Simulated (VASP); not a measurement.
# YBRh3: pressure against volume, fitted and tested on a withheld row

System: YBRh3, 1 Y, 1 B and 3 Rh in the cell, space group Pm-3m. From the study “YBRh3: structure and properties in VASP”.

Method: rev-vdW-DF2; plane waves and PAW (Y_sv, B, Rh_pv) (VASP 6.6.1). Settings shared by all rows: PAW datasets (Y_sv, B, Rh_pv), PAW release PBE 64, 5×5×5 k-mesh, ENCUT 420 eV, ISMEAR 1, SIGMA 0.2 eV. Spin-orbit coupling is left out; it would split some degenerate bands. The k-sampling is coarse for a metal, so the Fermi level, pressures and the shape of the cell carry errors. With an odd electron count and no spin the cell is a metal by construction. No search among competing phases was made, and a listed structure need not be the one stable at ambient conditions. All values are for a static lattice at zero temperature.

Each row is one run; the cell is scaled evenly and the fractional positions agree within 0.0002.

Results; the value marked ? is withheld:

| volume (Å³/atom) | pressure (GPa) |
| --- | --- |
| 13.667 | 13.85 |
| 13.957 | 8.73 |
| 14.248 | ? |
| 14.539 | 0.01 |
| 14.83 | -3.65 |
| 15.121 | -6.94 |
| 15.411 | -9.86 |

**Question.** Choose a law, fit it, and give the withheld pressure (volume = 14.248 Å³/atom).

**Law.** The bulk modulus is B = −dP/d ln V, and it changes with volume, so the pressure is fitted as a parabola in u = ln(V/14.539). In symbols, P = c0 + c1 u + c2 u², with pressure in GPa.

**Fit.** Least squares on 6 rows gives c0 = 0.023897, c1 = -195.482 and c2 = 448.467.

| volume (Å³/atom) | u | computed | fit | computed − fit |
| --- | --- | --- | --- | --- |
| 13.667 | -0.061851 | 13.85 | 13.830 | 0.020 |
| 13.957 | -0.040854 | 8.73 | 8.759 | -0.029 |
| 14.539 | 0 | 0.01 | 0.024 | -0.014 |
| 14.83 | 0.019817 | -3.65 | -3.674 | 0.024 |
| 15.121 | 0.03925 | -6.94 | -6.958 | 0.018 |
| 15.411 | 0.058247 | -9.86 | -9.841 | -0.019 |

At V = 14.539, where u = 0, the slope gives B = −dP/d ln V = 195 GPa. The fit crosses zero pressure at u = 1.2e-4, V = 14.54 Å³/atom.

**Prediction.** At volume = 14.248 Å³/atom, u = -0.020218, so the law predicts 4.160 GPa. The computed value is 4.16 GPa, within one unit of its last digit of the prediction. The row lies between fitted rows, so this is an interpolation. The miss is of the size of the rounding of the printed values.

Measured cost of this study's runs, whether or not they are used above (VASP, SCF, rev-vdW-DF2, YBRh3, 5 atoms, k-mesh 5×5×5, cutoff 420 eV): 7 runs, 19 to 21 s each, on 4 MPI ranks of Intel Xeon 6975P-C (Granite Rapids), shared host.

[Hosts, paths, dates, database ids (printed as entryN), source tags and the programs' standing remarks are cut or masked in the printed files.]

[A measured line is paired with the nearest computed mode of its activity, which favours agreement.]

[In band tables of VASP the shares of atoms and orbitals are scaled to a sum of 1 inside the atoms' spheres.]
